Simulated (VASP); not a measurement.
Sn3O8 (a cell with a defect): single point with PBE

Crystal: Sn3O8 (a cell with a defect).

```
Sn O
1.0
     4.70835    0.00000    0.00000
     0.00000    4.70835    0.00000
     0.00000    0.00000    6.33311
Sn O
3 8
Direct
  0.04523 0.03869 0.01602
  0.85595 0.98065 0.49603
  0.32896 0.44584 0.64322
  0.44753 0.24614 0.96672
  0.05600 0.75648 0.25434
  0.59541 0.98484 0.99266
  0.01111 0.28804 0.28213
  0.43909 0.08786 0.49587
  0.11564 0.78188 0.75612
  0.66325 0.60313 0.51411
  0.94947 0.26921 0.74156
```

```
Program                : VASP 6.6.1
Task                   : single point
Functional             : PBE
Potentials or basis    : VASP PAW PBE potentials, release 64 (Sn_d, O)
Cutoff                 : 520 eV
k mesh                 : 3 × 3 × 2
Occupations            : fermi-dirac, width 0.05 eV
Spin                   : no spin polarisation
Dipole correction      : no
Further INCAR settings : ALGO = Normal; EDIFF = 1e-06; NBANDS = 56
```

* Pressure: 8.3 GPa
* Largest force: 0.386 eV/Å
* Band gap on the k mesh: none (metal or under the smearing width)

Forces in eV/Å, atoms in the order of the input:
```
Sn   0.013  0.001 -0.002
Sn   0.211 -0.043  0.011
Sn   0.147 -0.024  0.198
O   -0.215  0.321  0.001
O    0.014 -0.088  0.056
O    0.025 -0.263  0.003
O   -0.061  0.084 -0.030
O   -0.036 -0.082 -0.068
O   -0.022 -0.082 -0.023
O   -0.002  0.076 -0.072
O   -0.075  0.100 -0.074
```

Stress tensor (GPa, compression positive):
```
 9.73  1.81 -2.66
 1.81 13.32 -1.20
-2.66 -1.20  2.00
```

Levels at points of the mesh, in eV from the Fermi level:
| k point | band 41 | band 42 | band 43 | band 44 | band 45 | band 46 | band 47 | band 48 | band 49 | band 50 |
| --- | --- | --- | --- | --- | --- | --- | --- | --- | --- | --- |
| (0.00, 0.00, 0.00) | -0.82 | -0.52 | -0.44 | -0.21 | 0.16 | 0.79 | 1.57 | 4.10 | 4.74 | 5.44 |
| (0.00, 0.00, 0.50) | -0.68 | -0.53 | -0.35 | -0.14 | 0.10 | 0.83 | 2.84 | 4.05 | 4.71 | 4.96 |

Wall time 64 s on 1 thread of Intel(R) Xeon(R) 6975P-C (Granite Rapids), on a shared host, peak memory 0.24 GiB.

Caveat: the k mesh is coarse (spacing up to 0.50 Å⁻¹), so the values aren't converged.
